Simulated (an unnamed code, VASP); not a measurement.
**Hf7Al10O29 (amorphous 58HfO2-42Al2O3 (mol %)): VASP beside the unnamed code**

Aim: how closely do two programs agree when they are given the same cell, functional and k mesh? Of the first pair: The structure shown is the start of the unnamed-code relaxation below; VASP solves that cell, so the two are compared at the walk's first step.

Method: plane waves, with VASP 6.6.1 beside it; PBE, in the unnamed code.

## (1) Starting point

The cell holds 92 atoms: 14 Hf, 20 Al and 58 O. Cell: a = 10.418 Å, b = 10.418 Å, c = 10.418 Å, α = 90.0°, β = 90.0°, γ = 90.0°. As first built, before any earlier steps moved the atoms or strained the cell (in the runner's words): 92 atoms (14 Zr, 20 Al, 58 O) placed at random at 4.03 g/cm^3, melted at 5000 K for 10 ps at fixed volume with the Morse and Coulomb pair potential with partial charges (Pedone, Malavasi, Menziani, Cormack and Segre, J. Phys. Chem. B 110, 11780 (2006)). Quenched from 5000 K to 300 K at 50 K/ps and fixed volume, held 5 ps, then minimised at fixed cell. Then Zr was replaced by Hf (the potential has no terms for the new elements, so the cell is a start for a DFT relaxation).

## (2) the unnamed code: relaxation, PBE

The unnamed code runs on its default PAW (the set named soft_2) files.

The two programs are compared at the cell with which this relaxation starts, whose forces are those of its first step.

Input file input.yaml:

```yaml
crystal:
  lattice:
    - [10.4183, 0.0, 0.0]
    - [0.0, 10.4183, 0.0]
    - [0.0, 0.0, 10.4183]
  atoms:
    - { symbol: Hf, position: [0.58957, 0.00939, 0.00058] }
    - { symbol: Hf, position: [0.36616, 0.66535, 0.48772] }
    - { symbol: Hf, position: [0.86573, 0.12983, 0.45824] }
    - { symbol: Hf, position: [0.85123, 0.65829, 0.35209] }
    - { symbol: Hf, position: [0.36291, 0.81495, 0.20357] }
    - { symbol: Hf, position: [0.34601, 0.88712, 0.75748] }
    - { symbol: Hf, position: [0.59927, 0.43977, 0.50563] }
    - { symbol: Hf, position: [0.54977, 0.15097, 0.64927] }
    - { symbol: Hf, position: [0.6076, 0.36507, 0.93402] }
    - { symbol: Hf, position: [0.08791, 0.42556, 0.5526] }
    - { symbol: Hf, position: [0.63512, 0.8937, 0.346] }
    - { symbol: Hf, position: [0.34481, 0.58978, 0.98381] }
    - { symbol: Hf, position: [0.3668, 0.32231, 0.34566] }
    - { symbol: Hf, position: [0.00275, 0.95848, 0.7315] }
    - { symbol: Al, position: [0.23928, 0.14009, 0.57834] }
    - { symbol: Al, position: [0.3052, 0.33576, 0.78984] }
    - { symbol: Al, position: [0.87952, 0.11509, 0.18106] }
    - { symbol: Al, position: [0.18191, 0.11932, 0.26936] }
    - { symbol: Al, position: [0.70136, 0.8789, 0.62348] }
    - { symbol: Al, position: [0.55541, 0.67049, 0.75783] }
    - { symbol: Al, position: [0.80878, 0.7668, 0.90536] }
    - { symbol: Al, position: [0.07124, 0.51739, 0.86827] }
    - { symbol: Al, position: [0.14403, 0.54576, 0.25307] }
    - { symbol: Al, position: [0.87445, 0.62138, 0.65509] }
    - { symbol: Al, position: [0.71086, 0.35614, 0.24885] }
    - { symbol: Al, position: [0.10595, 0.73975, 0.53181] }
    - { symbol: Al, position: [0.10331, 0.81032, 0.98414] }
    - { symbol: Al, position: [0.89026, 0.49996, 0.06963] }
    - { symbol: Al, position: [0.36434, 0.25136, 0.03773] }
    - { symbol: Al, position: [0.64816, 0.69386, 0.08294] }
[... 56 atom lines left out ...]
    - { symbol: O, position: [0.47682, 0.30232, 0.7804] }
    - { symbol: O, position: [0.84194, 0.99854, 0.61433] }
    - { symbol: O, position: [0.76473, 0.29589, 0.8251] }
    - { symbol: O, position: [0.36691, 0.06863, 0.66525] }
    - { symbol: O, position: [0.29432, 0.22214, 0.18379] }
    - { symbol: O, position: [0.26461, 0.81538, 0.5815] }
kpoints:
  mp_grid: { grid: [1, 1, 1] }
hamiltonian:
  xc: pbe
scf:
  occupations: { method: fermi_dirac, width: 0.025 }
output:
  forces: true
relax:
  f_tol: 0.04
  max_steps: 250
  cell: {}
```

Started as:

```bash
dft run input.yaml --threads 4 --pin off --max-ram 8192MiB --backend cpu --events-out ev --progress --plain --runs-dir out
```

Numbers of over 12 decimals in the logs are rounded to 6 here.

The program printed:

```text
Engine: dft, aarch64-unknown-linux-gnu
Pseudopotentials: kind: paw
Pseudopotential: Hf, paw, valence charge 26, recommended cutoff 420 eV (normal), Hf.paw
Pseudopotential: Al, paw, valence charge 3, recommended cutoff 420 eV (normal), Al.paw
Pseudopotential: O, paw, valence charge 6, recommended cutoff 420 eV (normal), O.paw
Functional definition: PBE
  parameter kappa = 0.804
  parameter beta = 0.066725
  exchange = pbe_x(kappa = kappa, mu = beta*pi^2/3)
  correlation = pbe_c(beta = beta)
Crystal: 92 atoms, lattice volume = 1130.812 Å³
Basis set: ecut = 420 eV, 22119 PW (Γ), exchange–correlation on 144×144×144 points (8 copies of the dense FFT grid, shifted against one another)
Bands: 478, of which v1, the nominal top of the filled ones, is band 386 counted from 1 (385 counted from 0)
Symmetry: 1 space group operations
Space group: P1 (ITA 1), of the structure as read, at distance tolerance 1.0e-4 Å
k-points: 1
Non-local potential: Hf, projectors of the file, l = 0: 3, l = 1: 2, l = 2: 2, l = 3: 3
Non-local potential: Al, projectors of the file, l = 0: 2, l = 1: 2, l = 2: 1
Non-local potential: O, projectors of the file, l = 0: 2, l = 1: 2, l = 2: 1
PAW form: soft (Blöchl's): semilocal exchange-correlation on the pseudo side does not see the compensation charge
PAW one-centre angular grid: Hf, 590 points (default); XC on 64 Gauss nodes
PAW one-centre angular grid: Al, 110 points (default); XC on 64 Gauss nodes
PAW one-centre angular grid: O, 110 points (default); XC on 64 Gauss nodes
Initial density: superposition of atomic densities (neutral atoms: chi_scale 0, normalization atom), corrected by the library's trained network
Initial wavefunctions: pseudopotential atomic-orbital guess
Functional: x = pbe(κ = 0.804, μ = 0.219515), c = pbe(β = 0.066725)
SCF iter   1: F=—  HF=-263895.271683 eV  |F-HF|=—  |Δ(HF+E_count)|=         —  Δρ=3.30e-3  dr2=1.71e-1  ethr=1.77e-3  ⟨swp⟩=6.0  Hψ=1787  notcnv=0  defer=70
preconditioner: auto → Resta (q_TF=auto, 2.560 Å⁻¹)  ε∞=4.3  [insulator: Δε(μ)=3.497 eV  Ē_g=16.698 eV  σ=0.025 eV  W_gap=1.00  n_scr=340 (ndim 8)  ℏωp=30.1 eV  f_vac=0.084  D(μ)=0.00/eV (n_scr^D=0)  ε∞_Penn≈4.3]
SCF iter   2: F=—  HF=-263895.259255 eV  |F-HF|=—  |Δ(HF+E_count)|=   1.24e-2  Δρ=1.69e-3  dr2=3.58e-2  ethr=2.22e-5  ⟨swp⟩=2.0  Hψ=887  notcnv=0  defer=85
SCF iter   3: F=—  HF=-263895.258359 eV  |F-HF|=—  |Δ(HF+E_count)|=   8.96e-4  Δρ=7.20e-4  dr2=1.06e-2  ethr=4.64e-6  ⟨swp⟩=2.0  Hψ=684  notcnv=0  defer=85
SCF iter   4: F=—  HF=-263895.257508 eV  |F-HF|=—  |Δ(HF+E_count)|=   8.51e-4  Δρ=2.35e-4  dr2=8.29e-4  ethr=1.37e-6  ⟨swp⟩=2.0  Hψ=682  notcnv=0  defer=85
SCF iter   5: F=—  HF=-263895.257568 eV  |F-HF|=—  |Δ(HF+E_count)|=   5.98e-5  Δρ=1.44e-4  dr2=2.20e-4  ethr=1.07e-7  ⟨swp⟩=2.0  Hψ=776  notcnv=0  defer=85
SCF iter   6: F=—  HF=-263895.257623 eV  |F-HF|=—  |Δ(HF+E_count)|=   5.52e-5  Δρ=3.93e-5  dr2=1.97e-5  ethr=2.85e-8  ⟨swp⟩=2.0  Hψ=775  notcnv=0  defer=85
SCF iter   7: F=—  HF=-263895.258880 eV  |F-HF|=—  |Δ(HF+E_count)|=   1.26e-3  Δρ=2.26e-5  dr2=5.60e-6  ethr=2.56e-9  ⟨swp⟩=2.0  Hψ=864  notcnv=0  defer=85
SCF iter   8: F=—  HF=-263895.258882 eV  |F-HF|=—  |Δ(HF+E_count)|=   1.44e-6  Δρ=1.05e-5  dr2=1.32e-6  ethr=7.26e-10  ⟨swp⟩=2.0  Hψ=775  notcnv=0  defer=85
SCF iter   9: F=—  HF=-263895.258882 eV  |F-HF|=—  |Δ(HF+E_count)|=   6.16e-7  Δρ=3.38e-6  dr2=1.66e-7  ethr=1.71e-10  ⟨swp⟩=2.0  Hψ=774  notcnv=0  defer=85
SCF iter  10: F=-263895.258883 eV  HF=-263895.258883 eV  |F-HF|=2.17e-8  |Δ(HF+E_count)|=   1.47e-7  Δρ=2.53e-6  dr2=6.78e-8  ethr=1.30e-11  ⟨swp⟩=4.0  Hψ=1521  notcnv=0
SCF 1 converged in 10 iterations: F = -263895.258883 eV  dr2 = 6.78e-8
  greatest PAW one-centre occupation: 0.999 electrons in one spin orbital (limit 2), on the Hf atom at site 3 (counted from 0), in its partial waves of l = 0
relax step   1: F+E_penalty+E_count = -263895.25888255 eV  Δ(F+E_penalty+E_count) = +0.000e0 eV  max|allowed force component| = 2.306e0 eV/Å  Δτ_max = 0.0000 Å  P = -2.451 GPa  Ω = 1130.812 Å³  (10 SCF iters, dr2 threshold 1.00e-7 eV, accepted)
Crystal: 92 atoms, lattice volume = 1102.015 Å³
Basis set: ecut = 420 eV, 21555 PW (Γ), exchange–correlation on 144×144×144 points (8 copies of the dense FFT grid, shifted against one another)
Initial density: handed on by an earlier stage of this run
Initial wavefunctions: those handed on with the density
iter 1 solved again at ethr=2.65e-4 eV; its pass at ethr=3.10e-3 eV (dr2=2.05e0 eV) is discarded
SCF iter   1: F=—  HF=-263897.451534 eV  |F-HF|=—  |Δ(HF+E_count)|=         —  Δρ=1.45e-2  dr2=2.07e0  ethr=2.65e-4  ⟨swp⟩=11.0  Hψ=2101  notcnv=0
preconditioner: auto → Resta (q_TF=auto, 2.571 Å⁻¹)  ε∞=4.3  [insulator: Δε(μ)=3.628 eV  Ē_g=16.879 eV  σ=0.025 eV  W_gap=1.00  n_scr=318 (ndim 8)  ℏωp=30.5 eV  f_vac=0.075  D(μ)=0.00/eV (n_scr^D=0)  ε∞_Penn≈4.3]
[...]
atom  82  O     -0.00075835    -0.00227921     0.00194297
  atom  83  O     -0.00430548    -0.00402785     0.00306141
  atom  84  O      0.00837390     0.00192579     0.00121467
  atom  85  O      0.00117162     0.00370476    -0.00520356
  atom  86  O      0.00448268    -0.00119856     0.00288958
  atom  87  O     -0.00461899    -0.00198448     0.00263526
  atom  88  O      0.00730473    -0.01033754     0.00565620
  atom  89  O      0.00179294     0.00419274     0.00706009
  atom  90  O     -0.00366443    -0.00216565    -0.00240623
  atom  91  O      0.00805302    -0.00104192    -0.00799081
  atom  92  O     -0.00071475    -0.00841180    -0.00096452
  max |Σ_I F_I| component: 5.38e-5 eV/Å
--- Stress (GPa, compression-positive) ---
       -0.012109       0.005646       0.009324
        0.005642      -0.010346       0.000391
        0.009326       0.000394      -0.004045
  P = ⅓ Tr σ = -0.0088 GPa (-0.088 kbar)
--- Relaxed structure (8 steps of the walk, 8 accepted, 2 SCFs on fresh bases) ---
  F+E_penalty+E_count = -263898.47755172 eV   max|allowed force component| = 3.073e-2 eV/Å   (the final SCF, on the basis selected at the relaxed cell)
  cell:  # Å, volume = 1098.9739 Å³
    - [10.153745, 0.147937, -0.179896]
    - [0.147937, 10.407670, -0.108441]
    - [-0.179896, -0.108441, 10.405801]
  atoms:
    - { symbol: Hf, position: [0.582599, 0.00871163, 0.00377418] }
    - { symbol: Hf, position: [0.372446, 0.665920, 0.481416] }
    - { symbol: Hf, position: [0.885364, 0.124071, 0.474375] }
    - { symbol: Hf, position: [0.844657, 0.656400, 0.360194] }
    - { symbol: Hf, position: [0.366028, 0.814012, 0.202066] }
    - { symbol: Hf, position: [0.350987, 0.887370, 0.754719] }
    - { symbol: Hf, position: [0.603393, 0.430673, 0.507542] }
    - { symbol: Hf, position: [0.550312, 0.149889, 0.651054] }
    - { symbol: Hf, position: [0.605262, 0.364219, 0.933664] }
    - { symbol: Hf, position: [0.095417, 0.422503, 0.519000] }
    - { symbol: Hf, position: [0.635121, 0.905327, 0.350673] }
    - { symbol: Hf, position: [0.361781, 0.594974, 0.971309] }
    - { symbol: Hf, position: [0.375352, 0.316826, 0.350936] }
    - { symbol: Hf, position: [0.00628412, 0.952473, 0.725265] }
    - { symbol: Al, position: [0.223283, 0.140163, 0.570331] }
    - { symbol: Al, position: [0.297180, 0.337774, 0.785791] }
    - { symbol: Al, position: [0.886857, 0.111169, 0.193213] }
    - { symbol: Al, position: [0.172092, 0.122730, 0.250091] }
    - { symbol: Al, position: [0.695998, 0.878783, 0.625543] }
    - { symbol: Al, position: [0.563765, 0.668293, 0.754614] }
    - { symbol: Al, position: [0.832145, 0.763904, 0.909771] }
    - { symbol: Al, position: [0.078211, 0.522087, 0.894670] }
    - { symbol: Al, position: [0.146393, 0.553153, 0.226038] }
    - { symbol: Al, position: [0.879342, 0.614063, 0.668151] }
    - { symbol: Al, position: [0.718568, 0.350976, 0.261150] }
    - { symbol: Al, position: [0.099919, 0.726423, 0.536760] }
    - { symbol: Al, position: [0.105054, 0.816254, 0.980935] }
    - { symbol: Al, position: [0.880794, 0.489185, 0.078931] }
    - { symbol: Al, position: [0.367370, 0.258227, 0.040518] }
    - { symbol: Al, position: [0.657165, 0.704770, 0.084770] }
    - { symbol: Al, position: [0.063827, 0.234164, 0.966208] }
    - { symbol: Al, position: [0.066850, 0.888029, 0.270448] }
    - { symbol: Al, position: [0.815546, 0.106893, 0.880853] }
    - { symbol: Al, position: [0.840554, 0.351111, 0.689933] }
    - { symbol: O, position: [0.754998, 0.716982, 0.750534] }
    - { symbol: O, position: [0.00983754, 0.687278, 0.909592] }
    - { symbol: O, position: [0.513937, 0.586452, 0.604628] }
    - { symbol: O, position: [0.568199, 0.298524, 0.310752] }
    - { symbol: O, position: [0.173631, 0.421943, 0.339959] }
    - { symbol: O, position: [0.394380, 0.706954, 0.816222] }
    - { symbol: O, position: [0.726302, 0.494441, 0.364333] }
    - { symbol: O, position: [0.992983, 0.397180, 0.983048] }
    - { symbol: O, position: [0.988302, 0.764294, 0.659508] }
    - { symbol: O, position: [0.955201, 0.573547, 0.509334] }
    - { symbol: O, position: [0.783220, 0.097307, 0.049402] }
    - { symbol: O, position: [0.597151, 0.0031539, 0.521359] }
    - { symbol: O, position: [0.521981, 0.945162, 0.182797] }
    - { symbol: O, position: [0.882042, 0.924432, 0.867364] }
    - { symbol: O, position: [0.778440, 0.025540, 0.317462] }
    - { symbol: O, position: [0.530764, 0.198923, 0.022673] }
    - { symbol: O, position: [0.710049, 0.250705, 0.578446] }
    - { symbol: O, position: [0.854559, 0.249823, 0.300562] }
    - { symbol: O, position: [0.654290, 0.065212, 0.808676] }
    - { symbol: O, position: [0.982302, 0.143818, 0.840297] }
    - { symbol: O, position: [0.457857, 0.286292, 0.529305] }
    - { symbol: O, position: [0.070381, 0.063263, 0.579092] }
    - { symbol: O, position: [0.015210, 0.780018, 0.387312] }
    - { symbol: O, position: [0.432355, 0.499063, 0.391212] }
[...]
- { symbol: O, position: [0.427231, 0.415788, 0.033447] }
    - { symbol: O, position: [0.234684, 0.247136, 0.920623] }
    - { symbol: O, position: [0.470434, 0.299114, 0.784774] }
    - { symbol: O, position: [0.832792, 0.993877, 0.612960] }
    - { symbol: O, position: [0.766223, 0.291781, 0.834862] }
    - { symbol: O, position: [0.358813, 0.067675, 0.655545] }
    - { symbol: O, position: [0.306283, 0.215343, 0.186516] }
    - { symbol: O, position: [0.250919, 0.814664, 0.574943] }
```

Wall time 2.4 min (4 threads of Arm Neoverse V2, shared host); peak memory 1.7 GiB.

The column dr2 measures how far the density is from self-consistency, as an energy; F and HF (Harris–Foulkes) agree once it is small.

## (3) VASP: single point, PBE, start cell, pair 1

The same cell, functional, mesh and smearing now go to VASP, with its own data sets.

Lines of VASP's logs that name or quote its potential files are left out.

Input file INCAR:

```
SYSTEM = Hf7Al10O29
PREC = Accurate
ENCUT = 520
EDIFF = 1E-06
NELM = 120
ISMEAR = -1
SIGMA = 0.025
LREAL = Auto
ALGO = Normal
GGA = PE
NBANDS = 344
LASPH = .TRUE.
LORBIT = 11
LWAVE = .FALSE.
LCHARG = .FALSE.
ISIF = 2
GGA_COMPAT = .FALSE.
EFERMI = MIDGAP
NCORE = 2
```

Input file POSCAR:

```
Hf7Al10O29
1.0
   10.4183000000      0.0000000000      0.0000000000
    0.0000000000     10.4183000000      0.0000000000
    0.0000000000      0.0000000000     10.4183000000
Hf Al O
14 20 58
Direct
    0.5895683557      0.0093873281      0.0005759097
    0.3661633856      0.6653484734      0.4877187257
    0.8657266541      0.1298292428      0.4582417477
    0.8512329267      0.6582935796      0.3520919920
    0.3629094958      0.8149506157      0.2035744795
    0.3460065462      0.8871216993      0.7574844264
    0.5992724341      0.4397742434      0.5056295173
    0.5497729956      0.1509747272      0.6492709943
    0.6076039277      0.3650691572      0.9340199457
    0.0879126153      0.4255588724      0.5526045516
    0.6351228127      0.8936966684      0.3459969477
    0.3448067343      0.5897795226      0.9838073390
    0.3667968862      0.3223078621      0.3456610004
    0.0027451696      0.9584769108      0.7315013006
    0.2392808808      0.1400900339      0.5783381166
    0.3052033441      0.3357553536      0.7898409529
    0.8795196913      0.1150859545      0.1810564104
    0.1819106764      0.1193188908      0.2693625639
    0.7013620264      0.8788957891      0.6234798384
    0.5554073121      0.6704932667      0.7578299723
    0.8087787835      0.7668045650      0.9053588397
    0.0712400296      0.5173876736      0.8682702552
    0.1440254168      0.5457608247      0.2530739180
    0.8744516860      0.6213777680      0.6550876823
    0.7108645364      0.3561425568      0.2488505802
    0.1059481873      0.7397464078      0.5318142115
    0.1033086012      0.8103241412      0.9841432863
    0.8902604072      0.4999568068      0.0696274824
    0.3643396715      0.2513557874      0.0377316837
    0.6481575689      0.6938560034      0.0829405949
[... 56 atom lines left out ...]
    0.4768244339      0.3023237956      0.7803960339
    0.8419415836      0.9985410288      0.6143324727
    0.7647312901      0.2958928040      0.8250962249
    0.3669120682      0.0686292389      0.6652524884
    0.2943186508      0.2221379688      0.1837919814
    0.2646113089      0.8153825480      0.5814960214
```

Input file KPOINTS:

```
Automatic mesh
0
Gamma
1 1 1
0 0 0
```

PAW data sets: Hf_pv, Al and O (PBE family, release 64).

Started as:

```bash
mpirun -np 8 vasp_gam
```

The program printed:

```text
[banner, memory and clock lines left out]
running    8 mpi-ranks, on    1 nodes
[...]
LDA part: xc-table for (Slater+PW92), standard interpolation
 POSCAR, INCAR and KPOINTS ok, starting setup
[...]
entering main loop
       N       E                     dE             d eps       ncg     rms          rms(c)
DAV:   1     0.496058546485E+04    0.49606E+04   -0.33797E+05   704   0.162E+03
DAV:   2    -0.488763548686E+03   -0.54493E+04   -0.52460E+04   840   0.420E+02
DAV:   3    -0.913588298263E+03   -0.42482E+03   -0.42154E+03   800   0.113E+02
DAV:   4    -0.922658149587E+03   -0.90699E+01   -0.90270E+01   816   0.178E+01
[...]
DAV:  16    -0.784645759040E+03    0.29887E-06   -0.11500E-04   776   0.253E-02    0.311E-02
DAV:  17    -0.784645759413E+03   -0.37272E-06   -0.84073E-05   800   0.195E-02    0.160E-02
DAV:  18    -0.784645759351E+03    0.61875E-07   -0.74277E-06   744   0.692E-03
   1 F= -.78464576E+03 E0= -.78464576E+03  d E =0.000000E+00
```

Hardware: 8 MPI ranks of Intel Xeon 6975P-C (Granite Rapids), shared host.

OUTCAR, selected parts (step 3):

```text
  FREE ENERGIE OF THE ION-ELECTRON SYSTEM (eV)
  ---------------------------------------------------
  free  energy   TOTEN  =      -784.6457593507 eV

  energy  without entropy=     -784.6457593507  energy(sigma->0) =     -784.64575935
```

The run ends at a pressure of -3.73 GPa, with forces up to 2.7 eV/Å.

## (4) Differences

Known differences besides the potentials themselves: the data sets hold 772 valence electrons in the unnamed code (on its default PAW (the set named soft_2) files) and 548 in VASP; the cutoff is 420 eV in the unnamed code and 520 eV in VASP (PREC = Accurate, projectors in real space). Total energies have different zeros and are not compared.

Forces on 8 of the 92 atoms, those with the largest forces and the largest differences (eV/Å; atoms numbered as in POSCAR):

| atom | unnamed code x, y, z | VASP x, y, z |
| --- | --- | --- |
| Hf1 | -2.306, -0.710, -0.406 | -2.340, -0.693, -0.440 |
| Hf13 | 1.965, 0.711, 0.730 | 1.999, 0.678, 0.793 |
| O38 | -1.924, -0.228, 0.577 | -2.087, -0.216, 0.646 |
| O48 | 0.611, 1.336, -0.156 | 0.737, 1.405, -0.286 |
| O56 | -1.589, -0.787, 0.515 | -1.726, -0.909, 0.647 |
| O67 | 1.373, -0.170, -2.041 | 1.497, -0.126, -2.194 |
| O74 | 0.118, -1.374, 0.979 | 0.128, -1.515, 1.031 |
| O83 | 1.386, -0.037, 0.620 | 1.540, -0.102, 0.696 |

The forces differ by 61 meV/Å r.m.s., which is 11.2 % of the r.m.s. force of 0.546 eV/Å (both taken over all components).

(Part 1 of 2 ends here.)

[Lines on the potential files, build, host, timing and source positions are cut from VASP's logs without a mark.]

[Logs are printed without paths, hosts, clocks, repeated set-up lines and the standing remarks that a program may print on its own settings, such as how far it seeks lower states.]

[Hosts, paths, dates, database ids (printed as entryN), source tags and the programs' standing remarks are cut or masked in the printed files.]

[VASP runs that did not converge can be left out without a line of their own.]
